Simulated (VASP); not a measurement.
# TePd (P6_3/mmc) in VASP: relaxation of cell and atoms with r2SCAN

Aim: the relaxation of cell and atoms of TePd with r2SCAN.

Everything below comes from runs of VASP 6.6.1. Logs are shortened: lines on timing, memory, paths and dates and some standing lists are left out, and cuts for length are marked.

## Step 1: The cell of the first run

The structure is hexagonal, space group P6_3/mmc (No. 194). Conventional cell: a = 4.152 Å, b = 4.152 Å, c = 5.672 Å, α = 90.00°, β = 90.00°, γ = 120.00°. Within 3.8 Å of Te (site symmetry -6m2) lie 6 Pd at 2.79 Å and 6 Te at 3.71 Å. Pd (site symmetry -3m) has 6 Te at 2.79 Å and 2 Pd at 2.84 Å within 3.7 Å.

## Step 2: Relaxation of cell and atoms, r2SCAN

The input, POSCAR:

```
TePd
1.0
    4.1521000000      0.0000000000      0.0000000000
   -2.0760500000      3.5958240791      0.0000000000
    0.0000000000      0.0000000000      5.6719000000
Te Pd
2 2
Direct
    0.3333333333      0.6666666667      0.2500000000
    0.6666666667      0.3333333333      0.7500000000
    0.0000000000      0.0000000000      0.0000000000
    0.0000000000      0.0000000000      0.5000000000
```

The input, INCAR.step1:

```
SYSTEM = TePd
  PREC = Accurate
  ENCUT = 600
  ISMEAR = 0
  SIGMA = 0.1
  LREAL = .False.
  LASPH = .True.
  NELM = 60
  GGA = PE
  ALGO = Normal
  EDIFF = 1E-4
  LWAVE = .True.
  LCHARG = .False.
```

The input, INCAR.step2:

```
SYSTEM = TePd
  PREC = Accurate
  ENCUT = 600
  EDIFF = 1E-6
  ISMEAR = 0
  SIGMA = 0.1
  LREAL = .False.
  LASPH = .True.
  NELM = 60
  ALGO = Normal
  ISIF = 3
  LWAVE = .False.
  LCHARG = .False.
  METAGGA = R2SCAN
  LMIXTAU = .True.
  IBRION = 2
  NSW = 100
  EDIFFG = -0.005
  ISTART = 1
```

The input, KPOINTS:

```
regular mesh
0
Gamma
  12 12 8
  0 0 0
```

Potentials or basis: VASP PAW PBE potentials, release 64 (Te, Pd).

Launch:

```
$ cat potpaw_PBE.64/Te/POTCAR potpaw_PBE.64/Pd/POTCAR > POTCAR
$ cp INCAR.step1 INCAR
$ mpirun -np 1 vasp_std > vasp.out
$ cp INCAR.step2 INCAR
$ mpirun -np 1 vasp_std > vasp.out
```

OUTCAR:

```text
SYSTEM = TePd
   PREC = Accurate
   ENCUT = 600
   EDIFF = 1E-6
   ISMEAR = 0
   LREAL = .False.
   LASPH = .True.
   NELM = 60
   ISIF = 3
   METAGGA = R2SCAN
   IBRION = 2
   NSW = 100
   EDIFFG = -0.005
   ISTART = 1

 ion  position               nearest neighbor table
   1  0.333  0.667  0.250-   3 2.79   4 2.79   3 2.79   4 2.79   3 2.79   4 2.79
   2  0.667  0.333  0.750-   3 2.79   4 2.79   3 2.79   4 2.79   3 2.79   4 2.79
   3  0.000  0.000  0.000-   1 2.79   2 2.79   2 2.79   1 2.79   2 2.79   1 2.79   4 2.84   4 2.84

   4  0.000  0.000  0.500-   1 2.79   2 2.79   2 2.79   1 2.79   2 2.79   1 2.79   3 2.84   3 2.84

  LATTYP: Found a hexagonal cell.
 ALAT       =     4.1521000000
 C/A-ratio  =     1.3660316466

  Lattice vectors:

 A1 = (   4.1521000000,   0.0000000000,   0.0000000000)
 A2 = (  -2.0760500000,   3.5958240791,   0.0000000000)
 A3 = (   0.0000000000,   0.0000000000,   5.6719000000)

Analysis of symmetry for initial positions (statically):
=====================================================================
 Subroutine PRICEL returns:
 Original cell was already a primitive cell.

 Routine SETGRP: Setting up the symmetry group for a
 hexagonal supercell.

 Subroutine GETGRP returns: Found 24 space group operations
 (whereof 12 operations were pure point group operations)
 out of a pool of 24 trial point group operations.

The static configuration has the point symmetry D_3d.
 The point group associated with its full space group is D_6h.

Analysis of symmetry for dynamics (positions and initial velocities):
=====================================================================
 Subroutine PRICEL returns:
 Original cell was already a primitive cell.

 Routine SETGRP: Setting up the symmetry group for a
 hexagonal supercell.

 Subroutine GETGRP returns: Found 24 space group operations
 (whereof 12 operations were pure point group operations)
 out of a pool of 24 trial point group operations.

The dynamic configuration has the point symmetry D_3d.
 The point group associated with its full space group is D_6h.

 Subroutine INISYM returns: Found 24 space group operations
 (whereof 12 operations are pure point group operations),
 and found     1 'primitive' translations

[... 103 lines left out ...]
   NFREE  =      1    steps in history (QN), initial steepest desc. (CG)
   ISIF   =      3    stress and relaxation
   ISYM   =      2    0-nonsym 1-usesym 2-fastsym
   POTIM  = 0.5000    time-step for ionic-motion
   TEBEG  =    0.0;   TEEND  =   0.0 temperature during run
   PSTRESS=    0.0 pullay stress
   NELECT =      32.0000    total number of electrons
   NUPDOWN=      -1.0000    fix difference up-down
   EMIN   =  10.00;   EMAX   =-10.00  energy-range for DOS
   EFERMI =   0.00;   METHOD = LEGACY
   ISMEAR =     0;   SIGMA  =   0.10  broadening in eV -4-tet -1-fermi 0-gaus
   EFERMI_NEDOS =   21; number of points for ismear=-14 and -15
   IALGO  =     38    algorithm
   IMIX   =      4    mixing-type and parameters
     AMIX     =   0.40;   BMIX     =  1.00
     AMIX_MAG =   1.60;   BMIX_MAG =  1.00
  volume/ion in A,a.u.               =      21.17       142.87
  Fermi-wavevector in a.u.,A,eV,Ry     =   1.183568  2.236619 19.059494  1.400833
  Thomas-Fermi vector in A             =   2.319800
   LORBIT       =      0    0 simple, 1 ext, 2 COOP (PROOUT), +10 PAW based schemes
   METAGGA = R2SCAN    functional components
   LHFCALC =     F    Hartree Fock is set to
   AEXX    =    0.0000 exact exchange contribution
   IVDW    =     0    specifies the selected vdW correction
   LEPSILON=     F    determine dielectric tensor
   LRPA    =     F    only Hartree local field effects (RPA)
 conjugate gradient relaxation of ions
 non-spin polarized calculation
 Gauss-broadening in eV      SIGMA  =   0.10
  energy-cutoff  :      600.00
  volume of cell :       84.68
 maximum number of plane-waves:      2878
 NGX is ok and might be reduce to    36
   NGX = 17   NGY = 17   NGZ = 23

--------------------------------------- Ionic step        1  -------------------------------------------

 number of electron      32.0000003 magnetization

 Free energy of the ion-electron system (eV)
  ---------------------------------------------------
  ext. energy  EPLUGINS =         0.00000000
  ---------------------------------------------------
  free energy    TOTEN  =       -98.15232022 eV

  energy without entropy =      -98.13935620  energy(sigma->0) =      -98.14583821

------------------------ aborting loop because EDIFF is reached ----------------------------------------

  FORCE on cell =-STRESS in cart. coord.  units (eV):
  Direction    XX          YY          ZZ          XY          YZ          ZX
  --------------------------------------------------------------------------------------
  -------------------------------------------------------------------------------------
  Total        1.5574680      1.5574680      1.7073600     -0.0000000     -0.0000000      0.0000000
  in kB       29.4669308     29.4669308     32.3028537     -0.0000000     -0.0000000      0.0000000
  external PRESSURE =      30.4122384 kB  Pullay stress =       0.0000000 kB
[... 253 lines left out ...]
--------------------------------------- Ionic step        8  -------------------------------------------

 number of electron      32.0000003 magnetization

 Free energy of the ion-electron system (eV)
  ---------------------------------------------------
  ext. energy  EPLUGINS =         0.00000000
  ---------------------------------------------------
  free energy    TOTEN  =       -98.17385350 eV

  energy without entropy =      -98.16084510  energy(sigma->0) =      -98.16734930

 E-fermi :   8.7162     XC(G=0): -11.6337

 val. band max:        8.7077513258   @ k =   0.0000   0.0000   0.1250
 cond. band min:       8.7185053024   @ k =   0.3333   0.2500   0.0000
 fundamental gap:      0.0107539766
 Fermi energy:         8.7161790991

 k-point     1 :       0.0000    0.0000    0.0000
  band No.  band energies     occupation
      1      -5.0946      2.00000
      2      -2.7421      2.00000
      3       2.1015      2.00000
      4       3.1991      2.00000
      5       3.1991      2.00000
      6       4.2678      2.00000
[... 541 lines left out ...]
     19      12.6163      0.00000
     20      13.0282      0.00000

 [... further k-points ...]

------------------------ aborting loop because EDIFF is reached ----------------------------------------

  FORCE on cell =-STRESS in cart. coord.  units (eV):
  Direction    XX          YY          ZZ          XY          YZ          ZX
  --------------------------------------------------------------------------------------
  -------------------------------------------------------------------------------------
  Total       -0.0095693     -0.0095693     -0.0087251     -0.0000000      0.0000000     -0.0000000
  in kB       -0.1762352     -0.1762352     -0.1606863     -0.0000000      0.0000000     -0.0000000
  external PRESSURE =      -0.1710523 kB  Pullay stress =       0.0000000 kB
[... 19 lines left out ...]
  FREE ENERGIE OF THE ION-ELECTRON SYSTEM (eV)
  ---------------------------------------------------
  free  energy   TOTEN  =       -98.1738535023 eV

  energy  without entropy=      -98.1608450966  energy(sigma->0) =      -98.16734930

 reached required accuracy - stopping structural energy minimisation
```

OSZICAR.step1:

```text
N       E                     dE             d eps       ncg     rms          rms(c)
DAV:   1     0.193921651620E+03    0.19392E+03   -0.15387E+04  3800   0.159E+03
DAV:   2    -0.852175714214E+01   -0.20244E+03   -0.19226E+03  4228   0.293E+02
DAV:   3    -0.181136966678E+02   -0.95919E+01   -0.91930E+01  4476   0.605E+01
DAV:   4    -0.183030504735E+02   -0.18935E+00   -0.18860E+00  4372   0.903E+00
DAV:   5    -0.183068617513E+02   -0.38113E-02   -0.38105E-02  4324   0.130E+00    0.153E+01
DAV:   6    -0.181555325946E+02    0.15133E+00   -0.35876E-01  4128   0.590E+00    0.905E+00
DAV:   7    -0.181235842875E+02    0.31948E-01   -0.19532E-01  4032   0.381E+00    0.160E+00
DAV:   8    -0.181039095879E+02    0.19675E-01   -0.96439E-02  3928   0.336E+00    0.943E-01
DAV:   9    -0.181042098572E+02   -0.30027E-03   -0.42228E-03  4272   0.395E-01    0.687E-01
DAV:  10    -0.181039387207E+02    0.27114E-03   -0.46407E-03  3956   0.601E-01    0.259E-01
DAV:  11    -0.181036940837E+02    0.24464E-03   -0.41437E-04  3480   0.231E-01    0.219E-01
DAV:  12    -0.181036782052E+02    0.15879E-04   -0.86920E-05  1980   0.599E-02
   1 F= -.18103678E+02 E0= -.18097166E+02  d E =-.130243E-01
```

Run time: 1.7 h. Hardware: 1 thread of Oxide Virtual Turin-like, shared host; peak memory 0.38 GiB.

What came out:

```
Free energy                           : -98.1739 eV
Relaxed volume                        : 21.75 Å³/atom
Relaxed cell                          : a = 4.182 Å, b = 4.182 Å, c = 5.743 Å, α = 90.00°, β = 90.00°, γ = 120.00°
Space group after relaxing (to 0.1 Å) : P6_3/mmc (No. 194)
Energy gained by relaxing             : 5.4 meV/atom
Ionic steps                           : 8
Pressure after relaxing               : 0.0 GPa
Band gap on the k mesh                : zero (bands 16 and 17 overlap by 1.23 eV)
```

Step by step:
| step | energy change (eV) | largest force (eV/Å) | pressure (GPa) | volume (Å³) |
| --- | --- | --- | --- | --- |
| 1 | 0.0000 | 0.0000 | 3.04 | 84.68 |
| 2 | 0.0049 | 0.0000 | -2.99 | 89.70 |
| 3 | -0.0213 | 0.0000 | -0.01 | 87.00 |
| 4 | -0.0213 | 0.0000 | 0.04 | 86.95 |
| 5 | -0.0214 | 0.0000 | 0.04 | 86.96 |
| 6 | -0.0215 | 0.0000 | 0.04 | 86.96 |
| 7 | -0.0215 | 0.0000 | -0.04 | 87.03 |
| 8 | -0.0215 | 0.0000 | -0.02 | 87.00 |

Final structure:
```
Te Pd
1.0
     4.18237    0.00000    0.00000
    -2.09118    3.62203    0.00000
     0.00000    0.00000    5.74282
Te Pd
2 2
Direct
  0.33333 0.66667 0.25000
  0.66667 0.33333 0.75000
  0.00000 0.00000 0.00000
  0.00000 0.00000 0.50000
```

Caveat: the PAW data sets were made with another functional, which shifts forces and pressure a little; spin-orbit coupling is left out, which moves the levels of the heavy elements. Zero-point motion and thermal expansion aren't in these numbers.
